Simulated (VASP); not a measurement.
# YTlO2 (R-3m) in VASP: single point with PBEsol

Aim: the single point of YTlO2 with PBEsol.

Everything below comes from runs of VASP 6.6.1. Logs are shortened: lines on timing, memory, paths and dates and some standing lists are left out, and cuts for length are marked.

**1. The cell of the first run**

Symmetry: R-3m, No. 166, trigonal system. The conventional cell has a = 3.512 Å, b = 3.512 Å, c = 19.502 Å, α = 90.00°, β = 90.00°, γ = 120.00°. Y (site symmetry -3m) has 6 O at 2.32 Å within 3.1 Å. Within 3.9 Å of Tl (site symmetry -3m) lie 6 O at 2.94 Å and 6 Tl at 3.51 Å and 6 Y at 3.83 Å. O (site symmetry 3m) has 3 Y at 2.32 Å and 3 Tl at 2.94 Å and 3 O at 3.03 Å within 3.1 Å.

**2. Single point, PBEsol**

File INCAR:

```
  ALGO = Normal
  EDIFF = 1E-6
  ENCUT = 520
  GGA = PS
  ISIF = 2
  ISMEAR = 0
  LASPH = T
  LCHARG = T
  LELF = T
  LREAL = F
  LVHAR = T
  LWAVE = F
  NBANDS = 26
  NELM = 80
  PREC = Accurate
  SIGMA = 0.01
```

File KPOINTS:

```
k-points
0
Gamma
  6 6 6
```

File POSCAR:

```
YTlO2
1.0
    1.7562310000      1.0139600000      6.5005650000
   -1.7562310000      1.0139600000      6.5005650000
    0.0000000000     -2.0279210000      6.5005650000
Y Tl O
1 1 2
Direct
    0.5000000000      0.5000000000      0.5000000000
    0.0000000000      0.0000000000      0.0000000000
    0.7756830000      0.7756830000      0.7756830000
    0.2243170000      0.2243170000      0.2243170000
```

Potentials or basis: VASP PAW PBE potentials, release 64 (Y_sv, Tl_d, O).

The run is started by

```sh
$ cat potpaw_PBE.64/Y_sv/POTCAR potpaw_PBE.64/Tl_d/POTCAR potpaw_PBE.64/O/POTCAR > POTCAR
$ mpirun -np 1 vasp_std > vasp.out
```

OUTCAR:

```text
EDIFF = 1E-6
   ENCUT = 520
   GGA = PS
   ISIF = 2
   ISMEAR = 0
   LASPH = T
   LREAL = F
   NELM = 80
   PREC = Accurate

 ion  position               nearest neighbor table
   1  0.500  0.500  0.500-   4 2.32   3 2.32   4 2.32   4 2.32   3 2.32   3 2.32   2 3.83   2 3.83
                             2 3.83   2 3.83   2 3.83   2 3.83
   2  0.000  0.000  0.000-   3 2.94   3 2.94   4 2.94   4 2.94   3 2.94   4 2.94   1 3.83   1 3.83
                             1 3.83   1 3.83   1 3.83   1 3.83
   3  0.776  0.776  0.776-   1 2.32   1 2.32   1 2.32   2 2.94   2 2.94   2 2.94
   4  0.224  0.224  0.224-   1 2.32   1 2.32   1 2.32   2 2.94   2 2.94   2 2.94

  LATTYP: Found a trigonal (rhomboedric) cell.
 ALAT       =     6.8095379818
 COS(alpha) =     0.8669674303

  Lattice vectors:

 A1 = (   1.7562310000,   1.0139600000,   6.5005650000)
 A2 = (  -1.7562310000,   1.0139600000,   6.5005650000)
 A3 = (   0.0000000000,  -2.0279210000,   6.5005650000)

Analysis of symmetry for initial positions (statically):
=====================================================================
 Subroutine PRICEL returns:
 Original cell was already a primitive cell.

 Routine SETGRP: Setting up the symmetry group for a
 trigonal (rhombohedral) supercell.

 Subroutine GETGRP returns: Found 12 space group operations
 (whereof 12 operations were pure point group operations)
 out of a pool of 12 trial point group operations.

The static configuration has the point symmetry D_3d.

Analysis of symmetry for dynamics (positions and initial velocities):
=====================================================================
 Subroutine PRICEL returns:
 Original cell was already a primitive cell.

 Routine SETGRP: Setting up the symmetry group for a
 trigonal (rhombohedral) supercell.

 Subroutine GETGRP returns: Found 12 space group operations
 (whereof 12 operations were pure point group operations)
 out of a pool of 12 trial point group operations.

The dynamic configuration has the point symmetry D_3d.

 Subroutine INISYM returns: Found 12 space group operations
 (whereof 12 operations are pure point group operations),
 and found     1 'primitive' translations

----------------------------------------------------------------------------------------

                                     Primitive cell

  volume of cell :      69.4552

[... 91 lines left out ...]
   NELM   =     80;   NELMIN=  2; NELMDL= -5     # of ELM steps
   EDIFF  = 0.1E-05   stopping-criterion for ELM
   LREAL  =      F    real-space projection
   EDIFFG = 0.1E-04   stopping-criterion for IOM
   NSW    =      0    number of steps for IOM
   IBRION =     -1    ionic relax: 0-MD 1-quasi-New 2-CG
   NFREE  =      0    steps in history (QN), initial steepest desc. (CG)
   ISIF   =      2    stress and relaxation
   ISYM   =      2    0-nonsym 1-usesym 2-fastsym
   POTIM  = 0.5000    time-step for ionic-motion
   TEBEG  =    0.0;   TEEND  =   0.0 temperature during run
   PSTRESS=    0.0 pullay stress
   NELECT =      36.0000    total number of electrons
   NUPDOWN=      -1.0000    fix difference up-down
   EMIN   =  10.00;   EMAX   =-10.00  energy-range for DOS
   EFERMI =   0.00;   METHOD = LEGACY
   ISMEAR =     0;   SIGMA  =   0.01  broadening in eV -4-tet -1-fermi 0-gaus
   EFERMI_NEDOS =   21; number of points for ismear=-14 and -15
   IALGO  =     38    algorithm
   IMIX   =      4    mixing-type and parameters
     AMIX     =   0.40;   BMIX     =  1.00
     AMIX_MAG =   1.60;   BMIX_MAG =  1.00
  volume/ion in A,a.u.               =      17.36       117.18
  Fermi-wavevector in a.u.,A,eV,Ry     =   1.315045  2.485075 23.529152  1.729344
  Thomas-Fermi vector in A             =   2.445255
   LORBIT       =      0    0 simple, 1 ext, 2 COOP (PROOUT), +10 PAW based schemes
   GGA     = PS    functional components
   LHFCALC =     F    Hartree Fock is set to
   AEXX    =    0.0000 exact exchange contribution
   IVDW    =     0    specifies the selected vdW correction
   LEPSILON=     F    determine dielectric tensor
   LRPA    =     F    only Hartree local field effects (RPA)
 non-spin polarized calculation
 Gauss-broadening in eV      SIGMA  =   0.01
  energy-cutoff  :      520.00
  volume of cell :       69.46
 maximum number of plane-waves:      1902
 NGX is ok and might be reduce to    54
   NGX = 25   NGY = 25   NGZ = 25

 number of electron      36.0000002 magnetization

 Free energy of the ion-electron system (eV)
  ---------------------------------------------------
  ext. energy  EPLUGINS =         0.00000000
  ---------------------------------------------------
  free energy    TOTEN  =       -29.45226268 eV

  energy without entropy =      -29.45226268  energy(sigma->0) =      -29.45226268

 E-fermi :   3.5640     XC(G=0): -10.5877

 val. band max:        3.3844728981   @ k =   0.5000   0.5000   0.5000
 cond. band min:       4.8405878685   @ k =   0.5000   0.5000   0.0000
 fundamental gap:      1.4561149704
 Fermi energy:         3.5639960319

 k-point     1 :       0.0000    0.0000    0.0000
  band No.  band energies     occupation
      1     -36.8493      2.00000
      2     -17.3794      2.00000
      3     -16.6127      2.00000
      4     -16.6127      2.00000
      5     -12.9221      2.00000
      6     -11.7677      2.00000
[... 685 lines left out ...]
     25      12.1461      0.00000
     26      12.8819      0.00000

 [... further k-points ...]

------------------------ aborting loop because EDIFF is reached ----------------------------------------

  FORCE on cell =-STRESS in cart. coord.  units (eV):
  Direction    XX          YY          ZZ          XY          YZ          ZX
  --------------------------------------------------------------------------------------
  -------------------------------------------------------------------------------------
  Total       -2.3153966     -2.3153961     -2.0383586      0.0000000      0.0000001      0.0000000
  in kB      -53.4110371    -53.4110258    -47.0203876      0.0000000      0.0000024      0.0000000
  external PRESSURE =     -51.2808168 kB  Pullay stress =       0.0000000 kB

 VOLUME and BASIS-vectors are now :
 -----------------------------------------------------------------------------
  energy-cutoff  :      520.00
  volume of cell :       69.46
      direct lattice vectors                 reciprocal lattice vectors
     1.756231000  1.013960000  6.500565000     0.284700589  0.164371979  0.051277603
    -1.756231000  1.013960000  6.500565000    -0.284700589  0.164371979  0.051277603
     0.000000000 -2.027921000  6.500565000     0.000000000 -0.328743958  0.051277577

 POSITION                                       TOTAL-FORCE (eV/Angst)
 -----------------------------------------------------------------------------------
      0.00000     -0.00000      9.75085         0.000000      0.000000      0.000000
      0.00000      0.00000      0.00000         0.000000      0.000000      0.000000
      0.00000     -0.00000     15.12713         0.000000     -0.000000      0.260441
      0.00000     -0.00000      4.37456         0.000000      0.000000     -0.260441
 -----------------------------------------------------------------------------------
    total drift:                               -0.000000     -0.000000      0.000000

  FREE ENERGIE OF THE ION-ELECTRON SYSTEM (eV)
  ---------------------------------------------------
  free  energy   TOTEN  =       -29.4522626836 eV

  energy  without entropy=      -29.4522626836  energy(sigma->0) =      -29.45226268
```

stdout:

```text
POSCAR found type information on POSCAR Y TlO
 POSCAR found :  3 types and       4 ions
 scaLAPACK will be used
 -----------------------------------------------------------------------------
|                                                                             |
|                                                                             |
|     You enforced a specific xc type in the INCAR file but a different       |
|     I HOPE YOU KNOW WHAT YOU ARE DOING!                                     |
|                                                                             |
 -----------------------------------------------------------------------------

 LDA part: xc-table for (Slater+PW92), standard interpolation
 POSCAR, INCAR and KPOINTS ok, starting setup
 FFT: planning ... GRIDC
 FFT: planning ... GRID_SOFT
 FFT: planning ... GRID
 WAVECAR not read
 entering main loop
```

Run time: 2.7 min. Hardware: 1 thread of Intel Xeon Platinum 8488C (Sapphire Rapids), shared host; peak memory 0.44 GiB.

What came out:

```yaml
Free_energy: -29.4523 eV
Pressure: -5.1 GPa
Largest_force: 0.260 eV/Å
Band_gap_on_the_k_mesh: 1.46 eV (least direct gap 1.68 eV)
```

Forces in eV/Å, atoms in the order of the input:
```
Y    0.000  0.000  0.000
Tl   0.000  0.000  0.000
O    0.000  0.000  0.260
O    0.000  0.000 -0.260
```

Caveat: the cell stands under tension; the PAW data sets were made with another functional, which shifts forces and pressure a little; spin-orbit coupling is left out, which moves the levels of the heavy elements.
